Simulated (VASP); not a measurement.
# Sn2Ir in VASP: single point with r2SCAN

Aim: the single point of Sn2Ir with r2SCAN.

Program: VASP 6.6.1. These are calculated values, not measurements. Logs are shortened: lines on timing, memory, paths and dates and some standing lists are left out, and cuts for length are marked.

### 1 The cell of the first run

The cell holds a slab with vacuum, 9 atoms: a = 4.482 Å, b = 4.482 Å, c = 24.063 Å, α = 90.00°, β = 90.00°, γ = 60.00°.

### 2 Single point, r2SCAN

POSCAR

```
Sn2Ir
1.0
    4.4816427792      0.0000000000      0.0000000000
    2.2408213896      3.8812164974      0.0000000000
    0.0000000000      0.0000000000     24.0629265168
Sn Ir
6 3
Direct
    0.3333333333      0.3333333333      0.3289214010
    0.0000000000      0.0000000000      0.4049563339
    0.6666666667      0.6666666667      0.4809912668
    0.3333333333      0.3333333333      0.5586281421
    0.0000000000      0.0000000000      0.6399824840
    0.6666666667      0.6666666667      0.7109157395
    0.0000000000      0.0000000000      0.2909039345
    0.3333333333      0.3333333333      0.4429738003
    0.6666666667      0.6666666667      0.5971021093
```

INCAR.step1

```
SYSTEM = Sn2Ir
ALGO = Normal
DIPOL = 0.5 0.5 0.495
EDIFF = 1E-4
ENCUT = 520
GGA = PE
IDIPOL = 3
ISMEAR = 1
LASPH = .True.
LCHARG = .False.
LDIPOL = .True.
LREAL = .False.
LWAVE = .True.
NBANDS = 66
NELM = 80
PREC = Accurate
SIGMA = 0.15
```

INCAR.step2

```
SYSTEM = Sn2Ir
ALGO = Normal
DIPOL = 0.5 0.5 0.495
EDIFF = 1E-6
ENCUT = 520
IDIPOL = 3
ISIF = 2
ISMEAR = 1
ISTART = 1
LASPH = .True.
LCHARG = .False.
LDIPOL = .True.
LMIXTAU = .True.
LREAL = .False.
LWAVE = .False.
METAGGA = R2SCAN
NBANDS = 66
NELM = 80
PREC = Accurate
SIGMA = 0.15
```

KPOINTS

```
k-points
0
Gamma
  5 5 1
  0 0 0
```

Potentials or basis: VASP PAW PBE potentials, release 64 (Sn_d, Ir).

On the command line:

```sh
cat potpaw_PBE.64/Sn_d/POTCAR potpaw_PBE.64/Ir/POTCAR > POTCAR
cp INCAR.step1 INCAR
mpirun -np 1 vasp_std > vasp.out
cp INCAR.step2 INCAR
mpirun -np 1 vasp_std > vasp.out
```

OUTCAR:

```text
SYSTEM = Sn2Ir
   EDIFF = 1E-6
   ENCUT = 520
   ISIF = 2
   ISMEAR = 1
   ISTART = 1
   LASPH = .True.
   LREAL = .False.
   METAGGA = R2SCAN
   NELM = 80
   PREC = Accurate

 ion  position               nearest neighbor table
   1  0.333  0.333  0.329-   8 2.74   7 2.74   7 2.74   7 2.74   2 3.17   2 3.17   2 3.17
   2  0.000  0.000  0.405-   8 2.74   8 2.74   8 2.74   7 2.74   3 3.17   1 3.17   3 3.17   1 3.17
                             3 3.17   1 3.17
   3  0.667  0.667  0.481-   8 2.74   8 2.74   8 2.74   9 2.79   2 3.17   2 3.17   2 3.17   4 3.19
                             4 3.19   4 3.19
   4  0.333  0.333  0.559-   9 2.75   9 2.75   9 2.75   8 2.78   3 3.19   3 3.19   3 3.19   5 3.24
                             5 3.24   5 3.24
   5  0.000  0.000  0.640-   9 2.79   9 2.79   9 2.79   6 3.10   6 3.10   6 3.10   4 3.24   4 3.24
                             4 3.24
   6  0.667  0.667  0.711-   9 2.74   5 3.10   5 3.10   5 3.10
   7  0.000  0.000  0.291-   1 2.74   1 2.74   1 2.74   2 2.74
   8  0.333  0.333  0.443-   1 2.74   2 2.74   2 2.74   2 2.74   3 2.74   3 2.74   3 2.74   4 2.78

   9  0.667  0.667  0.597-   6 2.74   4 2.75   4 2.75   4 2.75   5 2.79   5 2.79   5 2.79   3 2.79

  LATTYP: Found a hexagonal cell.
 ALAT       =     4.4816427791
 C/A-ratio  =     5.3692201058

  Lattice vectors:

 A1 = (  -2.2408213896,  -3.8812164974,   0.0000000000)
 A2 = (   4.4816427792,   0.0000000000,   0.0000000000)
 A3 = (   0.0000000000,   0.0000000000,  24.0629265168)

Analysis of symmetry for initial positions (statically):
=====================================================================
 Subroutine PRICEL returns:
 Original cell was already a primitive cell.

 Routine SETGRP: Setting up the symmetry group for a
 hexagonal supercell.

 Subroutine GETGRP returns: Found  6 space group operations
 (whereof  6 operations were pure point group operations)
 out of a pool of 24 trial point group operations.

The static configuration has the point symmetry C_3v.

Analysis of symmetry for dynamics (positions and initial velocities):
=====================================================================
 Subroutine PRICEL returns:
 Original cell was already a primitive cell.

 Routine SETGRP: Setting up the symmetry group for a
 hexagonal supercell.

 Subroutine GETGRP returns: Found  6 space group operations
 (whereof  6 operations were pure point group operations)
 out of a pool of 24 trial point group operations.

The dynamic configuration has the point symmetry C_3v.

 Subroutine INISYM returns: Found  6 space group operations
 (whereof  6 operations are pure point group operations),
 and found     1 'primitive' translations

[... 105 lines left out ...]
   IALGO  =     38    algorithm
   IMIX   =      4    mixing-type and parameters
     AMIX     =   0.40;   BMIX     =  1.00
     AMIX_MAG =   1.60;   BMIX_MAG =  1.00
  volume/ion in A,a.u.               =      46.51       313.84
  Fermi-wavevector in a.u.,A,eV,Ry     =   1.051795  1.987605 15.051768  1.106274
  Thomas-Fermi vector in A             =   2.186853
   LORBIT       =      0    0 simple, 1 ext, 2 COOP (PROOUT), +10 PAW based schemes
   METAGGA = R2SCAN    functional components
   LHFCALC =     F    Hartree Fock is set to
   AEXX    =    0.0000 exact exchange contribution
   IVDW    =     0    specifies the selected vdW correction
   LEPSILON=     F    determine dielectric tensor
   LRPA    =     F    only Hartree local field effects (RPA)
 non-spin polarized calculation
 Methfessel and Paxton  Order N= 1 SIGMA  =   0.15
  energy-cutoff  :      520.00
  volume of cell :      418.56
 maximum number of plane-waves:     11295
 NGX is ok and might be reduce to    36
   NGX = 17   NGY = 17   NGZ = 89

 dipolmoment           0.000000      0.000000     -0.002655 electrons x Angstroem

 number of electron     111.0000035 magnetization

 dipolmoment           0.000000      0.000000      0.007006 electrons x Angstroem

 Free energy of the ion-electron system (eV)
  ---------------------------------------------------
  ext. energy  EPLUGINS =         0.00000000
  ---------------------------------------------------
  free energy    TOTEN  =      -304.79965385 eV

  energy without entropy =     -304.77591712  energy(sigma->0) =     -304.79174161

 E-fermi :   1.4850     XC(G=0):  -6.4422

 val. band max:        1.4784926100   @ k =   0.4000   0.2000   0.0000
 cond. band min:       1.4925466636   @ k =   0.4000   0.0000   0.0000
 fundamental gap:      0.0140540536
 Fermi energy:         1.4849862224

 k-point     1 :       0.0000    0.0000    0.0000
  band No.  band energies     occupation
      1     -20.6159      2.00000
      2     -20.6158      2.00000
      3     -20.5350      2.00000
      4     -20.5248      2.00000
      5     -20.5248      2.00000
      6     -20.4851      2.00000
[... 334 lines left out ...]
     65       6.4256      0.00000
     66       6.6773      0.00000

------------------------ aborting loop because EDIFF is reached ----------------------------------------

 vacuum level on the upper side and lower side of the slab       (xc-potential included)         0.030        -0.041

  FORCE on cell =-STRESS in cart. coord.  units (eV):
  Direction    XX          YY          ZZ          XY          YZ          ZX
  --------------------------------------------------------------------------------------
  -------------------------------------------------------------------------------------
  Total       -5.8394264     -5.8394264     -2.6320595      0.0000000      0.0000000      0.0000000
  in kB      -22.3525574    -22.3525574    -10.0751781      0.0000000      0.0000000      0.0000000
  external PRESSURE =     -18.2600976 kB  Pullay stress =       0.0000000 kB

 VOLUME and BASIS-vectors are now :
 -----------------------------------------------------------------------------
  energy-cutoff  :      520.00
  volume of cell :      418.56
      direct lattice vectors                 reciprocal lattice vectors
     4.481642779  0.000000000  0.000000000     0.223132465 -0.128825589  0.000000000
     2.240821390  3.881216497  0.000000000     0.000000000  0.257651177  0.000000000
     0.000000000  0.000000000 24.062926517     0.000000000  0.000000000  0.041557705

 POSITION                                       TOTAL-FORCE (eV/Angst)
 -----------------------------------------------------------------------------------
      2.24082      1.29374      7.91481        -0.000000     -0.000000     -1.430225
      0.00000      0.00000      9.74443        -0.000000     -0.000000     -0.498572
      4.48164      2.58748     11.57406         0.000000      0.000000      0.389762
      2.24082      1.29374     13.44223         0.000000      0.000000     -0.011249
      0.00000      0.00000     15.39985        -0.000000      0.000000      0.026816
      4.48164      2.58748     17.10671        -0.000000      0.000000      0.060049
      0.00000      0.00000      7.00000         0.000000      0.000000      2.085626
      2.24082      1.29374     10.65925         0.000000      0.000000     -0.595749
      4.48164      2.58748     14.36802         0.000000      0.000000     -0.026458
 -----------------------------------------------------------------------------------
    total drift:                                0.000000      0.000000     -0.003654

  FREE ENERGIE OF THE ION-ELECTRON SYSTEM (eV)
  ---------------------------------------------------
  free  energy   TOTEN  =      -304.7996538503 eV

  energy  without entropy=     -304.7759171235  energy(sigma->0) =     -304.79174161

 vacuum level on the upper side and lower side of the slab         6.193         6.119
```

OUTCAR.step1:

```text
SYSTEM = Sn2Ir
   EDIFF = 1E-4
   ENCUT = 520
   GGA = PE
   ISMEAR = 1
   LASPH = .True.
   LREAL = .False.
   NELM = 80
   PREC = Accurate

[... 581 lines left out ...]
      2.24082      1.29374     10.65925         0.000000      0.000000     -0.514845
      4.48164      2.58748     14.36802        -0.000000      0.000000     -0.057412
 -----------------------------------------------------------------------------------
    total drift:                               -0.000000     -0.000000     -0.013722

  FREE ENERGIE OF THE ION-ELECTRON SYSTEM (eV)
  ---------------------------------------------------
  free  energy   TOTEN  =       -48.9399274942 eV

  energy  without entropy=      -48.9157806830  energy(sigma->0) =      -48.93187856

 vacuum level on the upper side and lower side of the slab         5.658         5.756
```

OSZICAR.step1:

```text
N       E                     dE             d eps       ncg     rms          rms(c)
DAV:   1     0.131571488949E+04    0.13157E+04   -0.51677E+04   732   0.198E+03
DAV:   2     0.152413439284E+03   -0.11633E+04   -0.11337E+04   660   0.583E+02
DAV:   3    -0.368272489725E+02   -0.18924E+03   -0.18105E+03   714   0.228E+02
DAV:   4    -0.497910997031E+02   -0.12964E+02   -0.12695E+02   764   0.629E+01
DAV:   5    -0.503044905310E+02   -0.51339E+00   -0.51239E+00   872   0.121E+01    0.134E+01
DAV:   6    -0.496570724259E+02    0.64742E+00   -0.28041E+00   864   0.145E+01    0.745E+00
DAV:   7    -0.599414899170E+02   -0.10284E+02   -0.27133E+01  1066   0.449E+01    0.229E+01
DAV:   8    -0.515517144750E+02    0.83898E+01   -0.33802E+01  1016   0.287E+01    0.568E+00
DAV:   9    -0.490437059121E+02    0.25080E+01   -0.63990E+00   926   0.156E+01    0.257E+00
DAV:  10    -0.489956587142E+02    0.48047E-01   -0.91824E-01   832   0.594E+00    0.168E+00
DAV:  11    -0.489839167220E+02    0.11742E-01   -0.10551E-01   856   0.262E+00    0.144E+00
DAV:  12    -0.489563273666E+02    0.27589E-01   -0.31878E-02   920   0.175E+00    0.901E-01
DAV:  13    -0.489405759581E+02    0.15751E-01   -0.42395E-02   896   0.117E+00    0.338E-01
DAV:  14    -0.489401017923E+02    0.47417E-03   -0.73992E-03   856   0.765E-01    0.182E-01
DAV:  15    -0.489403211664E+02   -0.21937E-03   -0.29999E-03   792   0.640E-01    0.131E-01
DAV:  16    -0.489399262892E+02    0.39488E-03   -0.93796E-04   712   0.348E-01    0.359E-02
DAV:  17    -0.489399274942E+02   -0.12049E-05   -0.37079E-04   624   0.129E-01
   1 F= -.48939927E+02 E0= -.48931879E+02  d E =-.241468E-01
```

Run time: 42 min. Hardware: 1 thread of Intel Xeon 8259CL, shared host; peak memory 0.63 GiB.

What came out:

* Free energy: -304.7997 eV
* Largest force: 2.086 eV/Å

Forces on the atoms (eV/Å):
```
Sn   0.000  0.000 -1.430
Sn   0.000  0.000 -0.499
Sn   0.000  0.000  0.390
Sn   0.000  0.000 -0.011
Sn   0.000  0.000  0.027
Sn   0.000  0.000  0.060
Ir   0.000  0.000  2.086
Ir   0.000  0.000 -0.596
Ir   0.000  0.000 -0.026
```

Levels at points of the mesh, in eV from the Fermi level:
| k point | band 54 | band 55 | band 56 | band 57 | band 58 | band 59 |
| --- | --- | --- | --- | --- | --- | --- |
| (0.00, 0.00, 0.00) | 0.51 | 1.29 | 1.71 | 1.76 | 1.76 | 2.85 |

Caveat: the PAW data sets were made with another functional, which shifts forces and pressure a little; spin-orbit coupling is left out, which moves the levels of the heavy elements.
